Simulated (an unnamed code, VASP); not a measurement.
# GeSe2: VASP beside the unnamed code

One calculation is typed for both programs; each brings its own data sets. How far apart do they land? Of the first pair: The structure shown is the start of the unnamed-code relaxation below; VASP solves that cell, so the two are compared at the walk's first step.

Program: the unnamed code. Level of theory: plane waves, with VASP 6.6.1 beside it; PBE. Results are calculated unless marked as measured.

## 1. The structure

The cell holds 3 atoms: 2 Se and 1 Ge. Its edges and angles: a = 3.639 Å, b = 3.639 Å, c = 29.636 Å, α = 90.0°, β = 90.0°, γ = 120.0°. Vacuum lies along c. The height across the vacuum is the one that the program set for its solve, not the one typed.

## 2. The unnamed code: relaxation, PBE

The unnamed code runs on its default PAW (the set named soft_2) files.

The two programs are compared at the cell with which this relaxation starts, whose forces are those of its first step.

Contents of input.yaml:

```yaml
crystal:
  lattice:
    - [3.63905251, 0.0, 0.0]
    - [-1.81952625, 3.15151191, 0.0]
    - [0.0, 0.0, 19.055728]
  atoms:
    - { symbol: Se, position: [0.33333333, 0.66666667, 0.42343883] }
    - { symbol: Se, position: [0.66666667, 0.33333333, 0.57656117] }
    - { symbol: Ge, position: [0.0, 0.0, 0.5] }
  periodic: [true, true, false]
kpoints:
  mp_grid: { grid: [8, 8, 1] }
scf:
  occupations: { method: fermi_dirac, width: 0.05 }
hamiltonian:
  xc: pbe
  pseudopotentials: { kind: paw }
output:
  forces: true
  stress: true
relax:
  f_tol: 0.02
  max_steps: 50
  cell: {}
```

Launch:

```
dft run input.yaml --threads 4 --pin off --max-ram 8192MiB --backend cpu --events-out ev --progress --plain --runs-dir out
```

Numbers of over 12 decimals in the logs are rounded to 6 here.

What it wrote:

```text
Warning: crystal.periodic: the lattice vector that does not repeat stood 0.000° off the slab's normal, 19.056 Å along it as the deck builds it. The run solves the slab on a vector along the normal, 29.636 Å long, with every atom where it was (on the deck's vector they left 16.14 Å outside them, and the widest stretch free of ions among them is 1.46 Å). A fractional position that the run reports is one of the run's ce [...]
crystal.periodic: the lattice vector that does not repeat stood 0.000° off the slab's normal, 19.056 Å along it as the deck builds it. The run solves the slab on a vector along the normal, 29.636 Å long, with every atom where it was (on the deck's vector they left 16.14 Å outside them, and the widest stretch free of ions among them is 1.46 Å). A fractional position that the run reports is one of the run's cell, which [...]
Engine: dft, aarch64-unknown-linux-gnu
Pseudopotentials: kind: paw
Pseudopotential: Se, paw, valence charge 16, recommended cutoff 420 eV (normal), Se.paw
Pseudopotential: Ge, paw, valence charge 14, recommended cutoff 420 eV (normal), Ge.paw
Functional definition: PBE
  parameter kappa = 0.804
  parameter beta = 0.066725
  exchange = pbe_x(kappa = kappa, mu = beta*pi^2/3)
  correlation = pbe_c(beta = beta)
Crystal: 3 atoms, lattice volume = 339.878 Å³
Basis set: ecut = 420 eV, 6543 PW (Γ), exchange–correlation on 50×50×400 points (8 copies of the dense FFT grid, shifted against one another)
Bands: 28, of which v1, the nominal top of the filled ones, is band 23 counted from 1 (22 counted from 0)
Symmetry: 12 space group operations
Space group: P-3m1 (ITA 164), of the structure as read, at distance tolerance 7.0e-5 Å
k-points: 10 of 64
Non-local potential: Se, projectors of the file, l = 0: 2, l = 1: 2, l = 2: 3, l = 3: 1
Non-local potential: Ge, projectors of the file, l = 0: 2, l = 1: 2, l = 2: 3, l = 3: 1
PAW form: soft (Blöchl's): semilocal exchange-correlation on the pseudo side does not see the compensation charge
PAW one-centre angular grid: Se, 590 points (default); XC on 64 Gauss nodes
PAW one-centre angular grid: Ge, 590 points (default); XC on 64 Gauss nodes
Initial density: superposition of atomic densities (neutral atoms: chi_scale 0, normalization atom), corrected by the library's trained network
Initial wavefunctions: pseudopotential atomic-orbital guess
Functional: x = pbe(κ = 0.804, μ = 0.219515), c = pbe(β = 0.066725)
SCF iter   1: F=—  HF=-15233.488752 eV  |F-HF|=—  |Δ(HF+E_count)|=         —  Δρ=1.04e-3  dr2=1.47e-2  ethr=1.77e-3  ⟨swp⟩=12.6  Hψ=1687  notcnv=0
preconditioner: auto → LDOS  [metal: Δε(μ)=0.110 eV  Ē_g=10.078 eV  σ=0.050 eV  W_gap=0.47  n_scr=18 (ndim 8)  ℏωp=8.1 eV  f_vac=0.776  D(μ)=1.02/eV (n_scr^D=6)  β→1.0]
[...]
preconditioner: auto → LDOS  [metal: Δε(μ)=0.065 eV  Ē_g=9.767 eV  σ=0.050 eV  W_gap=0.31  n_scr=18 (ndim 8)  ℏωp=8.2 eV  f_vac=0.765  D(μ)=1.90/eV (n_scr^D=8)  β→1.0]
SCF iter   2: F=—  HF=-15233.461490 eV  |F-HF|=—  |Δ(HF+E_count)|=   8.06e-3  Δρ=1.32e-3  dr2=9.49e-3  ethr=7.61e-5  ⟨swp⟩=3.8  Hψ=651  notcnv=0
SCF iter   3: F=—  HF=-15233.459654 eV  |F-HF|=—  |Δ(HF+E_count)|=   1.84e-3  Δρ=3.18e-4  dr2=7.47e-4  ethr=2.06e-5  ⟨swp⟩=3.9  Hψ=642  notcnv=0
SCF iter   4: F=—  HF=-15233.459555 eV  |F-HF|=—  |Δ(HF+E_count)|=   9.96e-5  Δρ=8.99e-5  dr2=3.99e-5  ethr=1.62e-6  ⟨swp⟩=2.7  Hψ=531  notcnv=0
SCF iter   5: F=—  HF=-15233.459538 eV  |F-HF|=—  |Δ(HF+E_count)|=   1.65e-5  Δρ=2.83e-5  dr2=3.17e-6  ethr=8.68e-8  ⟨swp⟩=3.0  Hψ=505  notcnv=0
SCF iter   6: F=—  HF=-15233.459540 eV  |F-HF|=—  |Δ(HF+E_count)|=   1.63e-6  Δρ=1.43e-5  dr2=7.19e-7  ethr=6.90e-9  ⟨swp⟩=3.0  Hψ=495  notcnv=0
SCF iter   7: F=-15233.459540 eV  HF=-15233.459540 eV  |F-HF|=6.68e-8  |Δ(HF+E_count)|=   3.62e-7  Δρ=2.50e-6  dr2=2.31e-8  ethr=6.52e-10  ⟨swp⟩=6.0  Hψ=1131  notcnv=0
SCF 2 converged in 7 iterations: F = -15233.459540 eV  dr2 = 2.31e-8
relax step   2: F+E_penalty+E_count = -15233.45953958 eV  Δ(F+E_penalty+E_count) = +2.676e-2 eV  max|allowed force component| = 6.823e-1 eV/Å  Δτ_max = 0.1462 Å  P = +0.187 N/m  Ω = 329.621 Å³  energy of the carried Pulay correction = +2.662e-4 eV  fix = [c, alpha, beta]  (7 SCF iters, dr2 threshold 3.00e-7 eV, rejected (line search))
[...]
relax step   3: F+E_penalty+E_count = -15233.52171206 eV  Δ(F+E_penalty+E_count) = -3.542e-2 eV  max|allowed force component| = 2.910e-2 eV/Å  Δτ_max = 0.0651 Å  P = +0.024 N/m  Ω = 336.626 Å³  energy of the carried Pulay correction = +8.352e-5 eV  fix = [c, alpha, beta]  reactions: c +0.000 N/m  (9 SCF iters, accepted)
[...]
relax step   4: F+E_penalty+E_count = -15233.52181408 eV  Δ(F+E_penalty+E_count) = -1.020e-4 eV  max|allowed force component| = 8.216e-4 eV/Å  Δτ_max = 0.0034 Å  P = +0.013 N/m  Ω = 336.992 Å³  energy of the carried Pulay correction = +7.407e-5 eV  fix = [c, alpha, beta]  reactions: c +0.000 N/m  (4 SCF iters, dr2 threshold 5.29e-8 eV, accepted)
[...]
relax step   5: F+E_penalty+E_count = -15233.52174651 eV  Δ(F+E_penalty+E_count) = +6.757e-5 eV  max|allowed force component| = 8.568e-4 eV/Å  Δτ_max = 0.0000 Å  P = +0.013 N/m  Ω = 336.992 Å³  fix = [c, alpha, beta]  reactions: c +0.000 N/m  stress off target by 1.28e-2 N/m on what of the cell is left free  SCF on the basis re-selected at this cell (its energy is not comparable with the rows above)  (5 SCF iters)
basis re-selected at this cell: Δ(F+E_penalty+E_count) = +6.757e-5 eV, ΔP = -0.001 N/m vs the last step (what re-selecting the basis moved, of the pressure what is left beyond the Pulay correction that the steps carried, after the strain that the cell walked since its last selection, with what the two solves' SCF thresholds leave and, on support functions, any second-order correction that the steps lacked; it is no m [...]
SCF converged after 5 iterations
Free energy (F): -15233.521747 eV
Harris-Foulkes:  -15233.521747 eV  (|F-HF|=6.91e-11)
Internal energy: -15233.511380 eV  (E = F + TS)
E sigma→0 (E₀):  -15233.516563 eV
Entropy (-TS):   -0.010366 eV (-3.455 meV/atom)
Fermi energy:    -5.594998 eV
--- Per-component energies (eV) ---
  E_band       = -1537.542385
  E_kinetic    = 346.894382
  E_local      = -105569.127087  (includes V_loc(G=0)·N_el)
  E_nonlocal   = -771.745367
  E_hartree    = 52296.600594
  E_xc         = -282.792433
  E_vxc        = -259.431426  (∫ρ·V_xc dr)
  E_paw        = -5843.875181  (= ΣΔE_a)
  E_vpaw       = 122.667179  (= ΣTr[D̂ρ^β])
  E_aug_tail   = -0.000843  (compensation charges beyond the density's cutoff)
  E_ewald      = 44590.534555
  E_smearing   = -0.010366  (= −TS)
  E_closure    = 0.000000  (closes the sum)
  Σ components = -15233.521747   (vs F -15233.521747, Δ=0.00e0)
--- Forces (eV/Å), atoms counted from 1 ---
  atom   1  Se     0.00000000    -0.00000000    -0.00085677
  atom   2  Se    -0.00000000     0.00000000     0.00085677
  atom   3  Ge    -0.00000000     0.00000000     0.00000000
  max |Σ_I F_I| component: 2.31e-18 eV/Å
--- 2D stress c σ (N/m, compression-positive) ---
        0.012825       0.000000       0.000000
       -0.000000       0.012825       0.000000
        0.000000       0.000000       0.000000
  P = ½ c Tr σ = 0.0128 N/m
--- Relaxed structure (4 steps of the walk, 3 accepted, 1 SCFs on fresh bases) ---
  F+E_penalty+E_count = -15233.52174651 eV   max|allowed force component| = 8.568e-4 eV/Å   (the final SCF, on the basis selected at the relaxed cell)
  cell:  # Å, volume = 336.9920 Å³
    - [3.623571, -2.874470551741472e-9, 0]
    - [-1.811786, 3.138105, 0]
    - [0, 0, 29.635715]
  atoms:
    - { symbol: Se, position: [0.333333, 0.666667, 0.270190] }
    - { symbol: Se, position: [0.666667, 0.333333, 0.372808] }
    - { symbol: Ge, position: [0, 0, 0.321499] }
```

Elapsed: 9.4 s, on 4 threads of Arm Neoverse V1, shared host; peak memory 0.67 GiB.

## 3. VASP: single point, PBE, start cell, pair 1

The same cell, functional, mesh and smearing now go to VASP, with its own data sets.

Lines of VASP's logs that name or quote its potential files are left out.

Contents of INCAR:

```
SYSTEM = GeSe2
PREC = Accurate
ENCUT = 410
EDIFF = 1E-06
NELM = 120
ISMEAR = -1
SIGMA = 0.05
LREAL = .FALSE.
ALGO = Normal
GGA = PE
NBANDS = 19
LORBIT = 11
LWAVE = .FALSE.
LCHARG = .FALSE.
ISIF = 2
LDIPOL = .TRUE.
IDIPOL = 3
DIPOL = 0.5 0.5 0.321
LVHAR = .TRUE.
LASPH = .TRUE.
GGA_COMPAT = .FALSE.
NELMDL = -8
```

Contents of POSCAR:

```
GeSe2
1.0
    3.6390530000      0.0000000000      0.0000000000
   -1.8195260000      3.1515120000      0.0000000000
    0.0000000000      0.0000000000     29.6357150000
Se Ge
2 1
Direct
    0.3333332417      0.6666666667      0.2722706370
    0.6666664835      0.3333333333      0.3707281231
    0.0000000000      0.0000000000      0.3214993801
```

Contents of KPOINTS:

```
Automatic mesh
0
Gamma
8 8 1
0 0 0
```

Potentials, in the order of the species: Se and Ge_d (PBE family, release 64).

Launch:

```
mpirun -np 1 vasp_std
```

What it wrote:

```text
[banner, memory and clock lines left out]
running    1 mpi-ranks, on    1 nodes
 distrk:  each k-point on    1 cores,    1 groups
 distr:  one band on    1 cores,    1 groups

 POSCAR found type information on POSCAR SeGe
 POSCAR found :  2 types and       3 ions
 LDA part: xc-table for (Slater+PW92), standard interpolation
 POSCAR, INCAR and KPOINTS ok, starting setup
 FFT: planning ... GRIDC
 FFT: planning ... GRID_SOFT
 FFT: planning ... GRID
 WAVECAR not read
 entering main loop
       N       E                     dE             d eps       ncg     rms          rms(c)
DAV:   1     0.166441170818E+03    0.16644E+03   -0.99033E+03   460   0.103E+03
DAV:   2     0.897634494351E+01   -0.15746E+03   -0.15281E+03   509   0.219E+02
DAV:   3    -0.113818331481E+02   -0.20358E+02   -0.20242E+02   508   0.978E+01
DAV:   4    -0.119943834250E+02   -0.61255E+00   -0.61124E+00   565   0.223E+01
DAV:   5    -0.120175123043E+02   -0.23129E-01   -0.23128E-01   558   0.358E+00
DAV:   6    -0.120177249874E+02   -0.21268E-03   -0.21268E-03   564   0.307E-01
DAV:   7    -0.120177383803E+02   -0.13393E-04   -0.13394E-04   561   0.704E-02
DAV:   8    -0.120177386056E+02   -0.22524E-06   -0.22480E-06   530   0.854E-03    0.486E+00
DAV:   9    -0.118790060167E+02    0.13873E+00   -0.29656E-01   577   0.636E+00    0.308E+00
DAV:  10    -0.118610956455E+02    0.17910E-01   -0.13915E-01   483   0.200E+00    0.350E-01
DAV:  11    -0.118592163449E+02    0.18793E-02   -0.13212E-02   478   0.125E+00    0.204E-01
DAV:  12    -0.118592836685E+02   -0.67324E-04   -0.11849E-03   481   0.207E-01    0.577E-02
DAV:  13    -0.118592998897E+02   -0.16221E-04   -0.14990E-04   540   0.123E-01    0.258E-02
DAV:  14    -0.118593218304E+02   -0.21941E-04   -0.72608E-05   499   0.514E-02    0.104E-02
DAV:  15    -0.118593401962E+02   -0.18366E-04   -0.67905E-06   447   0.133E-02    0.861E-03
DAV:  16    -0.118594133245E+02   -0.73128E-04   -0.17306E-05   404   0.150E-02    0.502E-03
DAV:  17    -0.118594689897E+02   -0.55665E-04   -0.34425E-06   361   0.743E-03    0.292E-03
DAV:  18    -0.118595047501E+02   -0.35760E-04   -0.27078E-06   385   0.614E-03    0.125E-03
DAV:  19    -0.118595230104E+02   -0.18260E-04   -0.40061E-07   424   0.353E-03    0.544E-04
DAV:  20    -0.118595291413E+02   -0.61309E-05   -0.10019E-07   425   0.154E-03    0.671E-04
DAV:  21    -0.118595322698E+02   -0.31285E-05   -0.10974E-07   413   0.174E-03    0.249E-04
DAV:  22    -0.118595337010E+02   -0.14312E-05   -0.12342E-08   380   0.587E-04    0.141E-04
DAV:  23    -0.118595345507E+02   -0.84974E-06   -0.11687E-08   371   0.538E-04
   1 F= -.11859535E+02 E0= -.11855150E+02  d E =-.876975E-02
```

(Continued in part 2 of 2.)

[Lines on the potential files, build, host, timing and source positions are cut from VASP's logs without a mark.]

[Logs are printed without paths, hosts, clocks, repeated set-up lines and the standing remarks that a program may print on its own settings, such as how far it seeks lower states.]

[Hosts, paths, dates, database ids (printed as entryN), source tags and the programs' standing remarks are cut or masked in the printed files.]

[VASP runs that did not converge can be left out without a line of their own.]
